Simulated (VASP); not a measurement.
**TiS3: input slips in a phonon run and what they do**

Aim: see how common mistakes in a phonon run show up, on TiS3. The starting structure is a computed structure from the Materials Project.

Main program and level: VASP 6.6.1; Kohn-Sham DFT with plane waves and PAW; LDA.

## 1. The structure

Symmetry: P2_1/m, No. 11, monoclinic system. Conventional cell: a = 5.033 Å, b = 3.417 Å, c = 8.973 Å, α = 90.00°, β = 96.83°, γ = 90.00°. Nearest to Ti lie 8 S at 2.46 to 2.67 Å. Nearest to S lie 1 S at 2.03 Å and 2 Ti at 2.49 Å. Nearest to S lie 4 Ti at 2.46 to 2.67 Å. Nearest to S lie 1 S at 2.03 Å and 2 Ti at 2.49 Å. Farther neighbours and most contacts between anions are not listed.

Structure file:

```xyz
8
Lattice="5.0332 0.0000 0.0000 0.0000 3.4165 0.0000 -1.0673 0.0000 8.9095" Properties=species:S:1:pos:R:3 pbc="T T T"
Ti    3.2431    0.8541    3.1234
Ti    0.7227    2.5624    5.7860
S     2.2252    2.5624    1.6258
S     1.7407    0.8541    7.2837
S     3.2422    2.5624    4.8894
S     0.7237    0.8541    4.0201
S    -0.2852    0.8541    7.2969
S     4.2511    2.5624    1.6126
```

## 2. Reference modes

The cell comes from a relaxation at this level, not shown (137.80 Å³).

File INCAR:

```
SYSTEM = TiS3
PREC = Accurate
ENCUT = 450
EDIFF = 1E-08
NELM = 100
ISMEAR = 0
SIGMA = 0.03
LREAL = .FALSE.
ALGO = Normal
GGA = CA
NBANDS = 38
LASPH = .TRUE.
LORBIT = 11
LWAVE = .FALSE.
LCHARG = .FALSE.
KPAR = 8
IBRION = 6
NFREE = 2
POTIM = 0.015
NSW = 1
ISIF = 2
```

File POSCAR:

```
TiS3
1.0
    4.8536534374      0.0000000000     -0.0149824048
    0.0000000000      3.3408741962      0.0000000000
   -1.0557324884      0.0000000000      8.5010540830
Ti S
2 6
Direct
    0.7154603349      0.2500000000      0.3442698057
    0.2845396651      0.7500000000      0.6557301943
    0.4647920525      0.7500000000      0.1739146178
    0.5352079475      0.2500000000      0.8260853822
    0.7619937542      0.7500000000      0.5520826047
    0.2380062458      0.2500000000      0.4479173953
    0.1174615433      0.2500000000      0.8307795876
    0.8825384567      0.7500000000      0.1692204124
```

File KPOINTS:

```
Automatic mesh
0
Gamma
4 6 4
0 0 0
```

PAW data sets: Ti_sv and S (LDA family, release 64).

Launch:

```
$ mpirun -np 8 vasp_std
```

Log:

```text
[banner, memory and clock lines left out]
running    8 mpi-ranks, on    1 nodes
 distrk:  each k-point on    1 cores,    8 groups
 distr:  one band on    1 cores,    1 groups

 POSCAR found type information on POSCAR TiS
 POSCAR found :  2 types and       8 ions
|                                                                             |
|           W    W    AA    RRRRR   N    N  II  N    N   GGGG   !!!           |
|           W    W   A  A   R    R  NN   N  II  NN   N  G    G  !!!           |
|           W    W  A    A  R    R  N N  N  II  N N  N  G       !!!           |
|           W WW W  AAAAAA  RRRRR   N  N N  II  N  N N  G  GGG   !            |
|           WW  WW  A    A  R   R   N   NN  II  N   NN  G    G                |
|           W    W  A    A  R    R  N    N  II  N    N   GGGG   !!!           |
|                                                                             |
|     For optimal performance we recommend to set                             |
|       NCORE = 2 up to number-of-cores-per-socket                            |
|     NCORE specifies how many cores store one orbital (NPAR=cpu/NCORE).      |
|     This setting can greatly improve the performance of VASP for DFT.       |
|     The default, NCORE=1 might be grossly inefficient on modern             |
|     multi-core architectures or massively parallel machines. Do your        |
|     Unfortunately you need to use the default for GW and RPA                |
|     calculations (for HF NCORE is supported but not extensively tested      |
|     yet).                                                                   |
|                                                                             |

 LDA part: xc-table for (Slater(with rela. corr.)+CA(PZ))
 , standard interpolation
 POSCAR, INCAR and KPOINTS ok, starting setup
 FFT: planning ... GRIDC
 FFT: planning ... GRID_SOFT
 FFT: planning ... GRID
 WAVECAR not read
 entering main loop
       N       E                     dE             d eps       ncg     rms          rms(c)
DAV:   1     0.603600864657E+03    0.60360E+03   -0.26355E+04  3088   0.145E+03
DAV:   2     0.312832549744E+02   -0.57232E+03   -0.55300E+03  3170   0.417E+02
DAV:   3    -0.532010249645E+02   -0.84484E+02   -0.82212E+02  4726   0.141E+02
DAV:   4    -0.596823761148E+02   -0.64814E+01   -0.64590E+01  4616   0.360E+01
DAV:   5    -0.600282359776E+02   -0.34586E+00   -0.34568E+00  4380   0.678E+00    0.272E+01
DAV:   6    -0.561604640347E+02    0.38678E+01   -0.50186E+01  4440   0.463E+01    0.182E+01
DAV:   7    -0.547408497595E+02    0.14196E+01   -0.32111E+01  4292   0.379E+01    0.110E+01
DAV:   8    -0.538861036402E+02    0.85475E+00   -0.33506E+00  4116   0.133E+01    0.285E+00
DAV:   9    -0.539089250423E+02   -0.22821E-01   -0.32623E-01  4800   0.258E+00    0.157E+00
DAV:  10    -0.538967898971E+02    0.12135E-01   -0.84849E-02  4126   0.195E+00    0.470E-01
DAV:  11    -0.538973916950E+02   -0.60180E-03   -0.12383E-02  4180   0.658E-01    0.308E-01
DAV:  12    -0.538965127784E+02    0.87892E-03   -0.35930E-03  4266   0.401E-01    0.791E-02
DAV:  13    -0.538965143211E+02   -0.15427E-05   -0.52774E-04  4552   0.109E-01    0.472E-02
DAV:  14    -0.538965060729E+02    0.82482E-05   -0.42484E-05  4158   0.399E-02    0.292E-02
DAV:  15    -0.538965038832E+02    0.21897E-05   -0.24429E-05  4792   0.284E-02    0.851E-03
DAV:  16    -0.538965039137E+02   -0.30490E-07   -0.30417E-06  4068   0.106E-02    0.257E-03
DAV:  17    -0.538965038474E+02    0.66270E-07   -0.38462E-07  4520   0.417E-03    0.141E-03
DAV:  18    -0.538965038513E+02   -0.38644E-08   -0.37970E-08  3388   0.120E-03
   1 F= -.53896504E+02 E0= -.53896396E+02  d E =-.215421E-03
[... from here on, the cycles between the ionic steps are left out ...]
   2 F= -.53895057E+02 E0= -.53894944E+02  d E =-.225992E-03
   3 F= -.53895061E+02 E0= -.53894955E+02  d E =-.213000E-03
   4 F= -.53895566E+02 E0= -.53895472E+02  d E =-.186399E-03
   5 F= -.53895566E+02 E0= -.53895472E+02  d E =-.186367E-03
   6 F= -.53894497E+02 E0= -.53894457E+02  d E =-.817414E-04
   7 F= -.53894488E+02 E0= -.53894316E+02  d E =-.344121E-03
   8 F= -.53894356E+02 E0= -.53894254E+02  d E =-.204339E-03
   9 F= -.53894457E+02 E0= -.53894344E+02  d E =-.225782E-03
  10 F= -.53896207E+02 E0= -.53896101E+02  d E =-.212384E-03
  11 F= -.53896207E+02 E0= -.53896101E+02  d E =-.212343E-03
  12 F= -.53895899E+02 E0= -.53895793E+02  d E =-.212378E-03
  13 F= -.53895926E+02 E0= -.53895818E+02  d E =-.216908E-03
  14 F= -.53895609E+02 E0= -.53895491E+02  d E =-.235209E-03
  15 F= -.53895608E+02 E0= -.53895516E+02  d E =-.183752E-03
  16 F= -.53896287E+02 E0= -.53896200E+02  d E =-.174499E-03
  17 F= -.53896287E+02 E0= -.53896200E+02  d E =-.174480E-03
  18 F= -.53895146E+02 E0= -.53894986E+02  d E =-.319799E-03
  19 F= -.53895072E+02 E0= -.53895016E+02  d E =-.112099E-03
  20 F= -.53894386E+02 E0= -.53894280E+02  d E =-.213561E-03
  21 F= -.53894479E+02 E0= -.53894370E+02  d E =-.217190E-03
  22 F= -.53896241E+02 E0= -.53896135E+02  d E =-.212756E-03
  23 F= -.53896241E+02 E0= -.53896135E+02  d E =-.212714E-03
  24 F= -.53895937E+02 E0= -.53895840E+02  d E =-.195289E-03
 Finite differences progress:
  Degree of freedom:  12/ 12
  Displacement:        1/  2
  Total:              23/ 24
 bond charge predicted
       N       E                     dE             d eps       ncg     rms          rms(c)
DAV:   1    -0.538929006318E+02    0.30367E-02   -0.99265E-01  3052   0.319E+00    0.468E-01
DAV:   2    -0.538963884339E+02   -0.34878E-02   -0.42525E-02  3864   0.102E+00    0.257E-01
DAV:   3    -0.538961356791E+02    0.25275E-03   -0.34587E-03  4412   0.423E-01    0.150E-01
DAV:   4    -0.538960195546E+02    0.11612E-03   -0.69149E-04  4226   0.215E-01    0.123E-01
DAV:   5    -0.538959672626E+02    0.52292E-04   -0.29753E-04  3768   0.107E-01    0.410E-02
DAV:   6    -0.538959653500E+02    0.19127E-05   -0.62103E-05  4172   0.648E-02    0.143E-02
DAV:   7    -0.538959637581E+02    0.15919E-05   -0.99408E-06  4110   0.273E-02    0.972E-03
DAV:   8    -0.538959632500E+02    0.50806E-06   -0.16871E-06  3892   0.902E-03    0.366E-03
DAV:   9    -0.538959631230E+02    0.12697E-06   -0.84594E-07  3648   0.378E-03    0.924E-04
DAV:  10    -0.538959631314E+02   -0.83646E-08   -0.11930E-07  3362   0.178E-03    0.115E-03
DAV:  11    -0.538959631318E+02   -0.44201E-09   -0.78700E-09  2254   0.514E-04
  25 F= -.53895963E+02 E0= -.53895846E+02  d E =-.234003E-03
 Finite differences progress:
  Degree of freedom:  12/ 12
  Displacement:        2/  2
  Total:              24/ 24
```

Run time: 5.4 min. Hardware: 8 MPI ranks of AMD EPYC 9R45, shared host; peak memory 3.3 GiB.

Lines that name or quote the potential files are left out of all logs, and their timing lines are given in words.

[end of part 1 of 3]

[Lines on the potential files, build, host, timing and source positions are cut from VASP's logs without a mark.]

[Logs are printed without paths, hosts, clocks, repeated set-up lines and the standing remarks that a program may print on its own settings, such as how far it seeks lower states.]

[Hosts, paths, dates, database ids (printed as entryN), source tags and the programs' standing remarks are cut or masked in the printed files.]
